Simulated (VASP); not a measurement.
Consider GaN, space group F-43m.

It takes space group F-43m (No. 216, cubic). Conventional cell: a = 4.461 Å, b = 4.461 Å, c = 4.461 Å, α = 90.00°, β = 90.00°, γ = 90.00°. Nearest to Ga lie 4 N at 1.93 Å. Nearest to N lie 4 Ga at 1.93 Å. Farther neighbours and most contacts between anions are not listed.

```
Ga N
1.0
     0.00000    2.23033    2.23033
     2.23033    0.00000    2.23033
     2.23033    2.23033    0.00000
Ga N
1 1
Cartesian
  0.0000 0.0000 0.0000
  1.1152 1.1152 1.1152
```

Computed with VASP 6.6.1: LDA; plane waves and PAW (Ga_d, N). Settings: PAW datasets (Ga_d, N), PAW release PBE 64, 11×11×11 k-mesh, ENCUT 520 eV, ISMEAR 0, SIGMA 0.01 eV.

Transverse limit, no LO-TO splitting.

Q: What does the calculation give for the vibrational modes at Γ?

2 atoms give 6 modes, of which three are translations at zero and 3 are optical. In the optical mode the centre of mass rests, so N takes the share M(Ga)/(M(N) + M(Ga)) = 83 % of the kinetic energy. The highest mode in this list at Γ lies at 553.5 cm⁻¹.

Modes at Γ, with each element's share of the kinetic energy:

| mode | frequency (cm⁻¹) | symmetry | IR | Ga % | N % |
| --- | --- | --- | --- | --- | --- |
| 1 | -0.1 | acoustic | 1.5e-8 | 83 | 17 |
| 2 | -0.1 | acoustic | 1.5e-8 | 83 | 17 |
| 3 | -0.1 | acoustic | 1.5e-8 | 83 | 17 |
| 4 | 553.5 | T2 | 0.59 | 17 | 83 |
| 5 | 553.5 | T2 | 0.59 | 17 | 83 |
| 6 | 553.5 | T2 | 0.59 | 17 | 83 |

Displacements in mode 4 (553.5 cm⁻¹), the largest set to 1:
```
Ga1  0.20  0.00  0.00
N2  -1.00  0.00  0.00
```

The run (VASP, DFPT phonons and dielectric response, LDA, GaN, 2 atoms, k-mesh 11×11×11, cutoff 520 eV) took 5.6 min on 2 MPI ranks of AMD EPYC 7R43 (Zen 3), shared host.

[Lines on the potential files, build, host, timing and source positions are cut from VASP's logs without a mark.]

[Logs are printed without paths, hosts, clocks, repeated set-up lines and the standing remarks that a program may print on its own settings, such as how far it seeks lower states.]

[Hosts, paths, dates, database ids (printed as entryN), source tags and the programs' standing remarks are cut or masked in the printed files.]
